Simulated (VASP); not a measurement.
# IrRu3 (P6_3/mmc) in VASP: single point with PBEsol

Aim: the single point of IrRu3 with PBEsol.

All numbers are computed with VASP 6.6.1; they aren't measurements. Logs are shortened: lines on timing, memory, paths and dates and some standing lists are left out, and cuts for length are marked.

## 1. The cell of the first run

It takes space group P6_3/mmc (No. 194, hexagonal). Conventional cell: a = 5.401 Å, b = 5.401 Å, c = 4.270 Å, α = 90.00°, β = 90.00°, γ = 120.00°. Within 3.5 Å of Ru (site symmetry mm2) lie 8 Ru at 2.64 to 2.71 Å and 4 Ir at 2.65 to 2.70 Å. Ir (site symmetry -6m2) has 12 Ru at 2.65 to 2.70 Å within 3.5 Å.

## 2. Single point, PBEsol

INCAR reads:

```
  PREC = Accurate
  ENCUT = 520
  EDIFF = 1E-6
  ISMEAR = 0
  SIGMA = 0.1
  LREAL = False
  LASPH = True
  NELM = 80
  ALGO = Fast
  ISIF = 2
  LWAVE = False
  LCHARG = False
  GGA = PS
  NBANDS = 61
```

KPOINTS reads:

```
Automatic mesh
0
Gamma
  9 9 8
```

POSCAR reads:

```
IrRu3
1.0
    5.4011746648      0.0000000000      0.0000000000
   -2.7005873324      4.6775544700      0.0000000000
    0.0000000000      0.0000000000      4.2697280549
Ru Ir
6 2
Direct
    0.1658512554      0.3317025109      0.2500000000
    0.6682974891      0.8341487446      0.2500000000
    0.1658512554      0.8341487446      0.2500000000
    0.8341487446      0.6682974891      0.7500000000
    0.3317025109      0.1658512554      0.7500000000
    0.8341487446      0.1658512554      0.7500000000
    0.3333333333      0.6666666667      0.7500000000
    0.6666666667      0.3333333333      0.2500000000
```

Potentials or basis: VASP PAW PBE potentials, release 64 (Ru_pv, Ir).

Launch:

```console
$ cat potpaw_PBE.64/Ru_pv/POTCAR potpaw_PBE.64/Ir/POTCAR > POTCAR
$ mpirun -np 1 vasp_std > vasp.out
```

OUTCAR:

```text
PREC = Accurate
   ENCUT = 520
   EDIFF = 1E-6
   ISMEAR = 0
   LREAL = False
   LASPH = True
   NELM = 80
   ISIF = 2
   GGA = PS

 ion  position               nearest neighbor table
   1  0.166  0.332  0.250-   6 2.64   6 2.64   5 2.64   5 2.64   7 2.65   7 2.65   2 2.69   3 2.69
                             8 2.70   8 2.70   3 2.71   2 2.71
   2  0.668  0.834  0.250-   6 2.64   6 2.64   4 2.64   4 2.64   7 2.65   7 2.65   3 2.69   1 2.69
                             8 2.70   8 2.70   3 2.71   1 2.71
   3  0.166  0.834  0.250-   4 2.64   4 2.64   5 2.64   5 2.64   7 2.65   7 2.65   2 2.69   1 2.69
                             8 2.70   8 2.70   2 2.71   1 2.71
   4  0.834  0.668  0.750-   3 2.64   3 2.64   2 2.64   2 2.64   8 2.65   8 2.65   5 2.69   6 2.69
                             7 2.70   7 2.70   6 2.71   5 2.71
   5  0.332  0.166  0.750-   3 2.64   3 2.64   1 2.64   1 2.64   8 2.65   8 2.65   6 2.69   4 2.69
                             7 2.70   7 2.70   6 2.71   4 2.71
   6  0.834  0.166  0.750-   1 2.64   1 2.64   2 2.64   2 2.64   8 2.65   8 2.65   5 2.69   4 2.69
                             7 2.70   7 2.70   5 2.71   4 2.71
   7  0.333  0.667  0.750-   3 2.65   3 2.65   2 2.65   2 2.65   1 2.65   1 2.65   4 2.70   5 2.70
                             6 2.70   6 2.70   4 2.70   5 2.70
   8  0.667  0.333  0.250-   6 2.65   6 2.65   5 2.65   5 2.65   4 2.65   4 2.65   1 2.70   2 2.70
                             3 2.70   3 2.70   1 2.70   2 2.70

  LATTYP: Found a hexagonal cell.
 ALAT       =     5.4011746648
 C/A-ratio  =     0.7905184187

  Lattice vectors:

 A1 = (   5.4011746648,   0.0000000000,   0.0000000000)
 A2 = (  -2.7005873324,   4.6775544700,   0.0000000000)
 A3 = (   0.0000000000,   0.0000000000,   4.2697280549)

Analysis of symmetry for initial positions (statically):
=====================================================================
 Subroutine PRICEL returns:
 Original cell was already a primitive cell.

 Routine SETGRP: Setting up the symmetry group for a
 hexagonal supercell.

 Subroutine GETGRP returns: Found 24 space group operations
 (whereof 12 operations were pure point group operations)
 out of a pool of 24 trial point group operations.

The static configuration has the point symmetry D_3d.
 The point group associated with its full space group is D_6h.

Analysis of symmetry for dynamics (positions and initial velocities):
=====================================================================
 Subroutine PRICEL returns:
 Original cell was already a primitive cell.

 Routine SETGRP: Setting up the symmetry group for a
 hexagonal supercell.

 Subroutine GETGRP returns: Found 24 space group operations
 (whereof 12 operations were pure point group operations)
 out of a pool of 24 trial point group operations.

The dynamic configuration has the point symmetry D_3d.
 The point group associated with its full space group is D_6h.

 Subroutine INISYM returns: Found 24 space group operations
 (whereof 12 operations are pure point group operations),
 and found     1 'primitive' translations

----------------------------------------------------------------------------------------

                                     Primitive cell

  volume of cell :     107.8716

  direct lattice vectors                    reciprocal lattice vectors
     5.401174665  0.000000000  0.000000000     0.185144911  0.106893464  0.000000000
    -2.700587332  4.677554470  0.000000000     0.000000000  0.213786928  0.000000000
     0.000000000  0.000000000  4.269728055     0.000000000  0.000000000  0.234206953

  length of vectors
     5.401174665  5.401174665  4.269728055     0.213786928  0.213786928  0.234206953

  position of ions in fractional coordinates (direct lattice)
     0.165851255  0.331702511  0.250000000
     0.668297489  0.834148745  0.250000000
     0.165851255  0.834148745  0.250000000
     0.834148745  0.668297489  0.750000000
     0.331702511  0.165851255  0.750000000
     0.834148745  0.165851255  0.750000000
     0.333333333  0.666666667  0.750000000
     0.666666667  0.333333333  0.250000000

  ion indices of the primitive-cell ions
   primitive index   ion index
                 1           1
                 2           2
                 3           3
                 4           4
                 5           5
                 6           6
                 7           7
                 8           8

----------------------------------------------------------------------------------------

 KPOINTS: Automatic mesh

Automatic generation of k-mesh.
 Grid dimensions read from file:
 generate k-points for:    9    9    8

 Generating k-lattice:

  Cartesian coordinates                     Fractional coordinates (reciprocal lattice)
     0.020571657  0.011877052  0.000000000     0.111111111  0.000000000  0.000000000
     0.000000000  0.023754103  0.000000000     0.000000000  0.111111111  0.000000000
     0.000000000  0.000000000  0.029275869     0.000000000  0.000000000  0.125000000

  Length of vectors
     0.023754103  0.023754103  0.029275869

  Shift w.r.t. Gamma in fractional coordinates (k-lattice)
     0.000000000  0.000000000  0.000000000

 Subroutine IBZKPT returns following result:
 ===========================================

 Found     60 irreducible k-points:

 Following reciprocal coordinates:
            Coordinates               Weight
  0.000000  0.000000  0.000000      1.000000
  0.111111  0.000000  0.000000      6.000000
  0.222222  0.000000  0.000000      6.000000
  0.333333 -0.000000  0.000000      6.000000
  0.444444  0.000000  0.000000      6.000000
  0.111111  0.111111  0.000000      6.000000
[... 16 lines left out ...]
  0.333333  0.222222  0.125000     24.000000
  0.333333  0.333333  0.125000      4.000000
 [... further k-points ...]
   k-points           NKPTS =     60   k-points in BZ     NKDIM =     60   number of bands    NBANDS=     61
   number of dos      NEDOS =    301   number of ions     NIONS =      8
   total plane-waves  NPLWV =  51200
   dimension x,y,z NGX =    40 NGY =   40 NGZ =   32
   dimension x,y,z NGXF=    80 NGYF=   80 NGZF=   64
   ions per type =               6   2
   NGX,Y,Z   is equivalent  to a cutoff of  12.31, 12.31, 12.46 a.u.
   NGXF,Y,Z  is equivalent  to a cutoff of  24.62, 24.62, 24.92 a.u.
 SYSTEM =  unknown system
   PREC   = accura    normal or accurate (medium, high low for compatibility)
   ISTART =      0    job   : 0-new  1-cont  2-samecut
   ICHARG =      2    charge: 1-file 2-atom 10-const
   ISPIN  =      1    spin polarized calculation?
   LNONCOLLINEAR =      F non collinear calculations
   LSORBIT =      F    spin-orbit coupling
   LASPH  =      T    aspherical Exc in radial PAW
   ENCUT  =  520.0 eV  38.22 Ry    6.18 a.u.  10.04 10.04  7.94*2*pi/ulx,y,z
   NELM   =     80;   NELMIN=  2; NELMDL= -5     # of ELM steps
   EDIFF  = 0.1E-05   stopping-criterion for ELM
   LREAL  =      F    real-space projection
   EDIFFG = 0.1E-04   stopping-criterion for IOM
   NSW    =      0    number of steps for IOM
   IBRION =     -1    ionic relax: 0-MD 1-quasi-New 2-CG
   NFREE  =      0    steps in history (QN), initial steepest desc. (CG)
   ISIF   =      2    stress and relaxation
   ISYM   =      2    0-nonsym 1-usesym 2-fastsym
   POTIM  = 0.5000    time-step for ionic-motion
   TEBEG  =    0.0;   TEEND  =   0.0 temperature during run
   PSTRESS=    0.0 pullay stress
   NELECT =     102.0000    total number of electrons
   NUPDOWN=      -1.0000    fix difference up-down
   EMIN   =  10.00;   EMAX   =-10.00  energy-range for DOS
   EFERMI =   0.00;   METHOD = LEGACY
   ISMEAR =     0;   SIGMA  =   0.10  broadening in eV -4-tet -1-fermi 0-gaus
   EFERMI_NEDOS =   21; number of points for ismear=-14 and -15
   IALGO  =     68    algorithm
   IMIX   =      4    mixing-type and parameters
     AMIX     =   0.40;   BMIX     =  1.00
     AMIX_MAG =   1.60;   BMIX_MAG =  1.00
  volume/ion in A,a.u.               =      13.48        90.99
  Fermi-wavevector in a.u.,A,eV,Ry     =   1.606839  3.036486 35.129327  2.581933
  Thomas-Fermi vector in A             =   2.702963
   LORBIT       =      0    0 simple, 1 ext, 2 COOP (PROOUT), +10 PAW based schemes
   GGA     = PS    functional components
   LHFCALC =     F    Hartree Fock is set to
   AEXX    =    0.0000 exact exchange contribution
   IVDW    =     0    specifies the selected vdW correction
   LEPSILON=     F    determine dielectric tensor
   LRPA    =     F    only Hartree local field effects (RPA)
 non-spin polarized calculation
 RMM-DIIS sequential band-by-band and
 Gauss-broadening in eV      SIGMA  =   0.10
  energy-cutoff  :      520.00
  volume of cell :      107.87
 maximum number of plane-waves:      2934
   NGX = 21   NGY = 21   NGZ = 15

 number of electron     102.0000013 magnetization

 Free energy of the ion-electron system (eV)
  ---------------------------------------------------
  ext. energy  EPLUGINS =         0.00000000
  ---------------------------------------------------
  free energy    TOTEN  =       -81.13370457 eV

  energy without entropy =      -81.11109617  energy(sigma->0) =      -81.12240037

 E-fermi :  12.4764     XC(G=0): -14.3428

 val. band max:       12.4702645599   @ k =   0.3333  -0.0000   0.2500
 cond. band min:      12.4832025938   @ k =   0.2222   0.2222   0.3750
 fundamental gap:      0.0129380339
 Fermi energy:        12.4764005620

 k-point     1 :       0.0000    0.0000    0.0000
  band No.  band energies     occupation
      1     -31.1577      2.00000
      2     -31.1541      2.00000
      3     -30.9539      2.00000
      4     -30.8778      2.00000
      5     -30.8778      2.00000
      6     -30.8677      2.00000
[... 53 lines left out ...]
     60      14.2354      0.00000
     61      16.2221      0.00000

 k-point     2 :       0.1111    0.0000    0.0000
  band No.  band energies     occupation
      1     -31.1545      2.00000
      2     -31.1373      2.00000
      3     -30.9400      2.00000
      4     -30.8815      2.00000
      5     -30.8783      2.00000
      6     -30.8683      2.00000
[... 1397 lines left out ...]
     60      13.8763      0.00000
     61      14.1685      0.00000

 k-point    24 :       0.3333    0.3333    0.1250
  band No.  band energies     occupation
      1     -31.1027      2.00000
      2     -30.9489      2.00000
      3     -30.9489      2.00000
      4     -30.9123      2.00000
      5     -30.8156      2.00000
      6     -30.8156      2.00000
[... 53 lines left out ...]
     60      13.8259      0.00000
     61      13.8869      0.00000

 [... further k-points ...]
[... 5 lines left out ...]
  --------------------------------------------------------------------------------------
  -------------------------------------------------------------------------------------
  Total        0.1418177      0.1418177      0.1815350      0.0000000      0.0000000      0.0000000
  in kB        2.1063649      2.1063649      2.6962713      0.0000000      0.0000000      0.0000000
  external PRESSURE =       2.3030003 kB  Pullay stress =       0.0000000 kB

 VOLUME and BASIS-vectors are now :
 -----------------------------------------------------------------------------
  energy-cutoff  :      520.00
  volume of cell :      107.87
      direct lattice vectors                 reciprocal lattice vectors
     5.401174665  0.000000000  0.000000000     0.185144911  0.106893464  0.000000000
    -2.700587332  4.677554470  0.000000000     0.000000000  0.213786928  0.000000000
     0.000000000  0.000000000  4.269728055     0.000000000  0.000000000  0.234206953

 POSITION                                       TOTAL-FORCE (eV/Angst)
 -----------------------------------------------------------------------------------
     -0.00000      1.55156      1.06743         0.000000     -0.016037     -0.000000
      1.35690      3.90178      1.06743         0.013889      0.008019     -0.000000
     -1.35690      3.90178      1.06743        -0.013889      0.008019     -0.000000
      2.70059      3.12600      3.20230         0.000000      0.016037      0.000000
      1.34369      0.77578      3.20230        -0.013889     -0.008019      0.000000
      4.05749      0.77578      3.20230         0.013889     -0.008019      0.000000
     -0.00000      3.11837      3.20230         0.000000     -0.000000      0.000000
      2.70059      1.55918      1.06743         0.000000      0.000000      0.000000
 -----------------------------------------------------------------------------------
    total drift:                               -0.000000      0.000000      0.000000

  FREE ENERGIE OF THE ION-ELECTRON SYSTEM (eV)
  ---------------------------------------------------
  free  energy   TOTEN  =       -81.1337045743 eV

  energy  without entropy=      -81.1110961663  energy(sigma->0) =      -81.12240037
```

Wall time 6.6 min (1 thread of Intel Xeon Platinum 8488C (Sapphire Rapids), shared host); peak memory 0.42 GiB.

What came out:

```
Free energy            : -81.1337 eV
Pressure               : 0.2 GPa
Largest force          : 0.016 eV/Å
Band gap on the k mesh : zero (bands 51 and 52 overlap by 1.51 eV)
```

Forces on the atoms (eV/Å):
```
Ru   0.000 -0.016  0.000
Ru   0.014  0.008  0.000
Ru  -0.014  0.008  0.000
Ru   0.000  0.016  0.000
Ru  -0.014 -0.008  0.000
Ru   0.014 -0.008  0.000
Ir   0.000  0.000  0.000
Ir   0.000  0.000  0.000
```

Levels at points of the mesh, in eV from the Fermi level:
```
           k point  band 47  band 48  band 49  band 50  band 51  band 52  band 53  band 54
(0.00, 0.00, 0.00)    -1.81    -1.81     0.70     0.92     0.92     1.15     1.15     1.25
(0.00, 0.00, 0.50)     0.04     0.04     0.04     0.04     0.27     0.27     0.27     0.27
```

Caveat: the PAW data sets were made with another functional, which shifts forces and pressure a little; spin-orbit coupling is left out, which moves the levels of the heavy elements.
